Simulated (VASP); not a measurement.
Write the native input for VASP 6.6.1 that does the following.

* Task: md scan
* Functional: PBEsol
* Potentials or basis: VASP PAW PBE potentials, release 64 (Na_pv, H)
* Cutoff: 390 eV
* k mesh: 3 × 3 × 3
* Occupations: gaussian, width 0.03 eV
* Spin: no spin polarisation
* Mode name: optical mode at Gamma along [111]
* Step ang: 0.04
* Start ang: -0.16
* Mode mass amu: 0.96566
* Ladder: scan
* Ladder role: point
* Ladder axis: step (A)
* Ladder value: 0.04
* Further INCAR settings: ALGO = Normal; EDIFF = 1e-07; ISYM = 0; IBRION = 0; POTIM = 1; NSW = 9

The structure of NaH lies in POSCAR:

```
NaH
1.0
    0.0000000000      2.4400000000      2.4400000000
    2.4400000000      0.0000000000      2.4400000000
    2.4400000000      2.4400000000      0.0000000000
Na H
1 1
Direct
   -0.0007951136     -0.0007951136     -0.0007951136
    0.5181344034      0.5181344034      0.5181344034

    0.0009700386   0.0009700386   0.0009700386
   -0.0221239722  -0.0221239722  -0.0221239722
```

One way to write it, as run:

INCAR

```
  GGA = PS
  PREC = Accurate
  ENCUT = 390
  EDIFF = 1E-7
  ALGO = Normal
  LREAL = False
  LASPH = True
  ISMEAR = 0
  SIGMA = 0.03
  ISYM = 0
  LWAVE = False
  LCHARG = False
  IBRION = 0
  SMASS = -2
  POTIM = 1
  NSW = 9
  NELMIN = 4
  KPAR = 2
```

KPOINTS

```
Automatic mesh
0
Gamma
  3 3 3
  0 0 0
```

Potentials or basis: VASP PAW PBE potentials, release 64 (Na_pv, H).

Launch:

```bash
$ cat potpaw_PBE.64/Na_pv/POTCAR potpaw_PBE.64/H/POTCAR > POTCAR
$ mpirun -np 2 vasp_std > vasp.out
```

It took 6.2 s on 2 MPI ranks on Intel(R) Xeon(R) Platinum 8375C CPU @ 2.90GHz (Ice Lake), on a shared host, peak memory 0.13 GiB a rank.
